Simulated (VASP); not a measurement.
# Ta2O5 (P1) in VASP: single point with r2SCAN

Aim: the single point of Ta2O5 with r2SCAN.

Everything below comes from runs of VASP 6.6.1. Logs are shortened: lines on timing, memory, paths and dates and some standing lists are left out, and cuts for length are marked.

### Step 1. The cell of the first run

The typed cell holds 14 atoms: a = 3.958 Å, b = 3.958 Å, c = 10.732 Å, α = 75.85°, β = 75.85°, γ = 80.79°.

### Step 2. Single point, r2SCAN (the part above a cut slid along it)

The input, POSCAR:

```
Ta2O5
1.0
   -3.0140615512      2.5646497230     -0.0080547553
   -3.0140615512     -2.5646497230     -0.0080547553
   -3.4720538437      0.0000000000     10.1552085894
Ta O
4 10
Direct
    0.8763467980      0.9516260410      0.0633377825
    0.0429967980      0.1182760410      0.5633377825
    0.3264295290      0.4017087720      0.2695622175
   -0.5069204710     -0.4316412280      0.7695622175
    0.5305762778     -0.0531353687      0.2403603776
   -0.3027737222      0.1135146313      0.7403603776
   -0.0208009779      0.1018045239      0.3962759559
    0.1458490221      0.2684545239      0.8962759559
    0.8622018832      0.4158536868      0.1664500000
    0.0288518832     -0.4174963132      0.6664500000
   -0.4904489539     -0.3678434521      0.9366240441
    0.3429010461      0.4655065479      0.4366240441
    0.3311909387      0.7474792922      0.0925396224
    0.4978409387     -0.0858707078      0.5925396224
```

The input, INCAR.step1:

```
SYSTEM = Ta2O5
PREC = Accurate
ENCUT = 520
ISMEAR = 0
SIGMA = 0.05
LREAL = .FALSE.
LASPH = .TRUE.
NELM = 60
NBANDS = 65
GGA = PE
ALGO = Normal
EDIFF = 1E-4
LWAVE = .TRUE.
LCHARG = .FALSE.
```

The input, INCAR.step2:

```
SYSTEM = Ta2O5
PREC = Accurate
ENCUT = 520
EDIFF = 1E-6
ISMEAR = 0
SIGMA = 0.05
LREAL = .FALSE.
LASPH = .TRUE.
NELM = 60
ALGO = Normal
ISIF = 2
LWAVE = .FALSE.
LCHARG = .FALSE.
METAGGA = R2SCAN
LMIXTAU = .TRUE.
NBANDS = 65
ISTART = 1
```

The input, KPOINTS:

```
Automatic mesh
0
G
  6 6 3
  0 0 0
```

Potentials or basis: VASP PAW PBE potentials, release 64 (Ta_pv, O).

Started as:

```
cat potpaw_PBE.64/Ta_pv/POTCAR potpaw_PBE.64/O/POTCAR > POTCAR
cp INCAR.step1 INCAR
mpirun -np 1 vasp_std > vasp.out
cp INCAR.step2 INCAR
mpirun -np 1 vasp_std > vasp.out
```

OUTCAR:

```text
SYSTEM = Ta2O5
   PREC = Accurate
   ENCUT = 520
   EDIFF = 1E-6
   ISMEAR = 0
   LREAL = .FALSE.
   LASPH = .TRUE.
   NELM = 60
   ISIF = 2
   METAGGA = R2SCAN
   ISTART = 1

 ion  position               nearest neighbor table
   1  0.876  0.952  0.063-  13 1.92   5 2.05   8 2.08   9 2.14  13 2.35   9 2.35   3 3.34   3 3.34
                             3 3.34
   2  0.043  0.118  0.563-   7 1.89  14 1.92  12 1.99   6 2.05  10 2.14  14 2.35  10 2.35   3 3.07
                             4 3.34   4 3.34   4 3.34
   3  0.326  0.402  0.270-  12 1.89   5 1.92   7 1.99  13 2.05   9 2.14   5 2.35   9 2.35   2 3.07
                             1 3.34   1 3.34   1 3.34
   4  0.493  0.568  0.770-  11 1.89   6 1.92   8 1.99  14 2.05  10 2.14   6 2.35  10 2.35   2 3.34
                             2 3.34   2 3.34
   5  0.531  0.947  0.240-   3 1.92   1 2.05   3 2.35
   6  0.697  0.114  0.740-   4 1.92   2 2.05   4 2.35
   7  0.979  0.102  0.396-   2 1.89   3 1.99
   8  0.146  0.268  0.896-   4 1.99   1 2.08
   9  0.862  0.416  0.166-   1 2.14   3 2.14   1 2.35   3 2.35
  10  0.029  0.583  0.666-   2 2.14   4 2.14   2 2.35   4 2.35
  11  0.510  0.632  0.937-  13 1.79   4 1.89
  12  0.343  0.466  0.437-   3 1.89   2 1.99
  13  0.331  0.747  0.093-  11 1.79   1 1.92   3 2.05   1 2.35
  14  0.498  0.914  0.593-   2 1.92   4 2.05   2 2.35

  LATTYP: Found a base centered monoclinic cell.
 ALAT       =     6.0281446278
 B/A-ratio  =     0.8508919017
 C/A-ratio  =     1.7397680944
 COS(beta)  =    -0.2463145303

  Lattice vectors:

 A1 = (  -3.0140615512,   2.5646497230,  -0.0080547553)
 A2 = (  -3.0140615512,  -2.5646497230,  -0.0080547553)
 A3 = (   2.5560692587,   0.0000000000,  10.1713181000)

Analysis of symmetry for initial positions (statically):
=====================================================================
 Subroutine PRICEL returns:
 Original cell was already a primitive cell.

 Routine SETGRP: Setting up the symmetry group for a
 base centered monoclinic supercell.

 Subroutine GETGRP returns: Found  1 space group operations
 (whereof  1 operations were pure point group operations)
 out of a pool of  4 trial point group operations.

The static configuration has the point symmetry C_1 .

Analysis of symmetry for dynamics (positions and initial velocities):
=====================================================================
 Subroutine PRICEL returns:
 Original cell was already a primitive cell.

 Routine SETGRP: Setting up the symmetry group for a
 base centered monoclinic supercell.

 Subroutine GETGRP returns: Found  1 space group operations
 (whereof  1 operations were pure point group operations)
 out of a pool of  4 trial point group operations.

The dynamic configuration has the point symmetry C_1 .

 Subroutine INISYM returns: Found  1 space group operations
 (whereof  1 operations are pure point group operations),
 and found     1 'primitive' translations

----------------------------------------------------------------------------------------

                                     Primitive cell

  volume of cell :     157.1432

  direct lattice vectors                    reciprocal lattice vectors
    -3.014061551  2.564649723 -0.008054755    -0.165737681  0.194958397 -0.056665518
    -3.014061551 -2.564649723 -0.008054755    -0.165737681 -0.194958397 -0.056665518
    -3.472053844  0.000000000 10.155208589    -0.000262915  0.000000000  0.098381745

  length of vectors
     3.957532074  3.957532074 10.732353861     0.262085361  0.262085361  0.098382097

  position of ions in fractional coordinates (direct lattice)
     0.876346798  0.951626041  0.063337782
     0.042996798  0.118276041  0.563337782
     0.326429529  0.401708772  0.269562218
     0.493079529  0.568358772  0.769562218
     0.530576278  0.946864631  0.240360378
     0.697226278  0.113514631  0.740360378
     0.979199022  0.101804524  0.396275956
     0.145849022  0.268454524  0.896275956
[... 26 lines left out ...]
 KPOINTS: Automatic mesh

Automatic generation of k-mesh.
 Grid dimensions read from file:
 generate k-points for:    6    6    3

 Generating k-lattice:

  Cartesian coordinates                     Fractional coordinates (reciprocal lattice)
    -0.027622947  0.032493066 -0.009444253     0.166666667 -0.000000000  0.000000000
    -0.027622947 -0.032493066 -0.009444253    -0.000000000  0.166666667  0.000000000
    -0.000087638  0.000000000  0.032793915     0.000000000  0.000000000  0.333333333

  Length of vectors
     0.043680894  0.043680894  0.032794032

  Shift w.r.t. Gamma in fractional coordinates (k-lattice)
     0.000000000  0.000000000  0.000000000

 Subroutine IBZKPT returns following result:
 ===========================================

 Found     56 irreducible k-points:

 Following reciprocal coordinates:
            Coordinates               Weight
  0.000000  0.000000  0.000000      1.000000
  0.166667  0.000000 -0.000000      2.000000
 -0.000000 -0.166667  0.000000      2.000000
  0.333333  0.000000  0.000000      2.000000
 -0.000000 -0.333333  0.000000      2.000000
  0.500000  0.000000  0.000000      1.000000
[... 16 lines left out ...]
 -0.000000 -0.166667 -0.333333      2.000000
  0.333333  0.000000  0.333333      2.000000
 [... further k-points ...]
   k-points           NKPTS =     56   k-points in BZ     NKDIM =     56   number of bands    NBANDS=     65
   number of dos      NEDOS =    301   number of ions     NIONS =     14
   total plane-waves  NPLWV =  72000
   dimension x,y,z NGX =    30 NGY =   30 NGZ =   80
   dimension x,y,z NGXF=    60 NGYF=   60 NGZF=  160
   ions per type =               4  10
   NGX,Y,Z   is equivalent  to a cutoff of  12.60, 12.60, 12.39 a.u.
   NGXF,Y,Z  is equivalent  to a cutoff of  25.20, 25.20, 24.78 a.u.
 SYSTEM =  Ta2O5
   PREC   = accura    normal or accurate (medium, high low for compatibility)
   ISTART =      1    job   : 0-new  1-cont  2-samecut
   ICHARG =      0    charge: 1-file 2-atom 10-const
   ISPIN  =      1    spin polarized calculation?
   LNONCOLLINEAR =      F non collinear calculations
   LSORBIT =      F    spin-orbit coupling
   LASPH  =      T    aspherical Exc in radial PAW
   ENCUT  =  520.0 eV  38.22 Ry    6.18 a.u.   7.36  7.36 19.96*2*pi/ulx,y,z
   NELM   =     60;   NELMIN=  2; NELMDL=  0     # of ELM steps
   EDIFF  = 0.1E-05   stopping-criterion for ELM
   LREAL  =      F    real-space projection
   EDIFFG = 0.1E-04   stopping-criterion for IOM
   NSW    =      0    number of steps for IOM
   IBRION =     -1    ionic relax: 0-MD 1-quasi-New 2-CG
   NFREE  =      0    steps in history (QN), initial steepest desc. (CG)
   ISIF   =      2    stress and relaxation
   ISYM   =      2    0-nonsym 1-usesym 2-fastsym
   POTIM  = 0.5000    time-step for ionic-motion
   TEBEG  =    0.0;   TEEND  =   0.0 temperature during run
   PSTRESS=    0.0 pullay stress
   NELECT =     104.0000    total number of electrons
   NUPDOWN=      -1.0000    fix difference up-down
   EMIN   =  10.00;   EMAX   =-10.00  energy-range for DOS
   EFERMI =   0.00;   METHOD = LEGACY
   ISMEAR =     0;   SIGMA  =   0.05  broadening in eV -4-tet -1-fermi 0-gaus
   EFERMI_NEDOS =   21; number of points for ismear=-14 and -15
   IALGO  =     38    algorithm
   IMIX   =      4    mixing-type and parameters
     AMIX     =   0.40;   BMIX     =  1.00
     AMIX_MAG =   1.60;   BMIX_MAG =  1.00
  volume/ion in A,a.u.               =      11.22        75.75
  Fermi-wavevector in a.u.,A,eV,Ry     =   1.426661  2.695998 27.692768  2.035361
  Thomas-Fermi vector in A             =   2.546914
   LORBIT       =      0    0 simple, 1 ext, 2 COOP (PROOUT), +10 PAW based schemes
   METAGGA = R2SCAN    functional components
   LHFCALC =     F    Hartree Fock is set to
   AEXX    =    0.0000 exact exchange contribution
   IVDW    =     0    specifies the selected vdW correction
   LEPSILON=     F    determine dielectric tensor
   LRPA    =     F    only Hartree local field effects (RPA)
 non-spin polarized calculation
 Gauss-broadening in eV      SIGMA  =   0.05
  energy-cutoff  :      520.00
  volume of cell :      157.14
 maximum number of plane-waves:      4267
 NGX is ok and might be reduce to    30
   NGX = 15   NGY = 15   NGZ = 39

 number of electron     104.0000002 magnetization

 Free energy of the ion-electron system (eV)
  ---------------------------------------------------
  ext. energy  EPLUGINS =         0.00000000
  ---------------------------------------------------
  free energy    TOTEN  =      -287.15268988 eV

  energy without entropy =     -287.15268988  energy(sigma->0) =     -287.15268988

 E-fermi :   4.4441     XC(G=0): -12.1710

 val. band max:        4.1191630146   @ k =   0.5000   0.5000  -0.0000
 cond. band min:       5.4233560207   @ k =   0.5000   0.0000   0.0000
 fundamental gap:      1.3041930061
 Fermi energy:         4.4440967838

 k-point     1 :       0.0000    0.0000    0.0000
  band No.  band energies     occupation
      1     -33.8239      2.00000
      2     -33.7247      2.00000
      3     -33.5926      2.00000
      4     -33.2619      2.00000
      5     -33.1701      2.00000
      6     -33.0728      2.00000
[... 1597 lines left out ...]
     63       8.6324      0.00000
     64       8.7940      0.00000

 [... further k-points ...]

 [bands above 64 left out]

------------------------ aborting loop because EDIFF is reached ----------------------------------------

  FORCE on cell =-STRESS in cart. coord.  units (eV):
  Direction    XX          YY          ZZ          XY          YZ          ZX
  --------------------------------------------------------------------------------------
  -------------------------------------------------------------------------------------
  Total       -3.8507880      0.0604889      1.2609262      0.7462429     -4.7533561     -5.2580358
  in kB      -39.2612884      0.6167237     12.8559630      7.6084312    -48.4635571    -53.6090950
  external PRESSURE =      -8.5962006 kB  Pullay stress =       0.0000000 kB

 VOLUME and BASIS-vectors are now :
 -----------------------------------------------------------------------------
  energy-cutoff  :      520.00
  volume of cell :      157.14
      direct lattice vectors                 reciprocal lattice vectors
    -3.014061551  2.564649723 -0.008054755    -0.165737681  0.194958397 -0.056665518
    -3.014061551 -2.564649723 -0.008054755    -0.165737681 -0.194958397 -0.056665518
    -3.472053844  0.000000000 10.155208589    -0.000262915  0.000000000  0.098381745

 POSITION                                       TOTAL-FORCE (eV/Angst)
 -----------------------------------------------------------------------------------
     -5.72953     -0.19306      0.62848        -1.496279      0.335218     -2.003629
     -2.44203     -0.19306      5.71951         0.075836     -0.022741      1.156564
     -3.13059     -0.19306      2.73160        -0.055977     -0.571104      1.266575
     -5.87120     -0.19306      7.80652        -0.152544     -0.015567      1.386918
     -5.28764     -1.06763      2.42901        -0.018924      0.677160     -0.684182
     -5.01419      1.49702      7.51198         0.045295      0.344434     -0.301047
     -4.63410      2.25021      4.01556         0.131319     -0.046236     -0.768032
     -4.36065     -0.31444      9.09853         2.959823     -0.256890      2.950251
     -4.43006      1.14473      1.68004         0.016538      0.282268     -1.040929
     -4.15661     -1.41992      6.76301         0.073610     -0.095136     -0.259488
     -6.69319     -0.31444      9.50242         0.028135      3.737204     -4.926420
     -3.95257     -0.31444      4.42750        -0.217357      0.018057     -0.481622
     -3.57248     -1.06763      0.93107        -1.245986     -4.244078      4.058252
     -6.31309     -1.06763      6.00599        -0.143490     -0.142588     -0.353209
 -----------------------------------------------------------------------------------
    total drift:                               -0.003761     -0.000839      0.000039

  FREE ENERGIE OF THE ION-ELECTRON SYSTEM (eV)
  ---------------------------------------------------
  free  energy   TOTEN  =      -287.1526898812 eV

  energy  without entropy=     -287.1526898812  energy(sigma->0) =     -287.15268988
```

Wall time 27 min (1 thread of Oxide Virtual Turin-like, shared host); peak memory 0.5 GiB.

What came out:

```yaml
Free_energy: -287.1527 eV
Pressure: -0.9 GPa
Largest_force: 6.184 eV/Å
Band_gap_on_the_k_mesh: 1.30 eV (least direct gap 1.58 eV)
```

Forces in eV/Å, atoms in the order of the input:
```
Ta  -1.496  0.335 -2.004
Ta   0.076 -0.023  1.157
Ta  -0.056 -0.571  1.267
Ta  -0.153 -0.016  1.387
O   -0.019  0.677 -0.684
O    0.045  0.344 -0.301
O    0.131 -0.046 -0.768
O    2.960 -0.257  2.950
O    0.017  0.282 -1.041
O    0.074 -0.095 -0.259
O    0.028  3.737 -4.926
O   -0.217  0.018 -0.482
O   -1.246 -4.244  4.058
O   -0.143 -0.143 -0.353
```

Stress tensor (GPa, compression positive):
```
-3.93  0.76 -5.36
 0.76  0.06 -4.85
-5.36 -4.85  1.29
```

Caveat: the cell differs from its parent crystal (the part above a cut slid along it); the stress differs along the axes, from -4 to 1 GPa; the PAW data sets were made with another functional, which shifts forces and pressure a little; spin-orbit coupling is left out, which moves the levels of the heavy elements. A k mesh can miss the band edges.
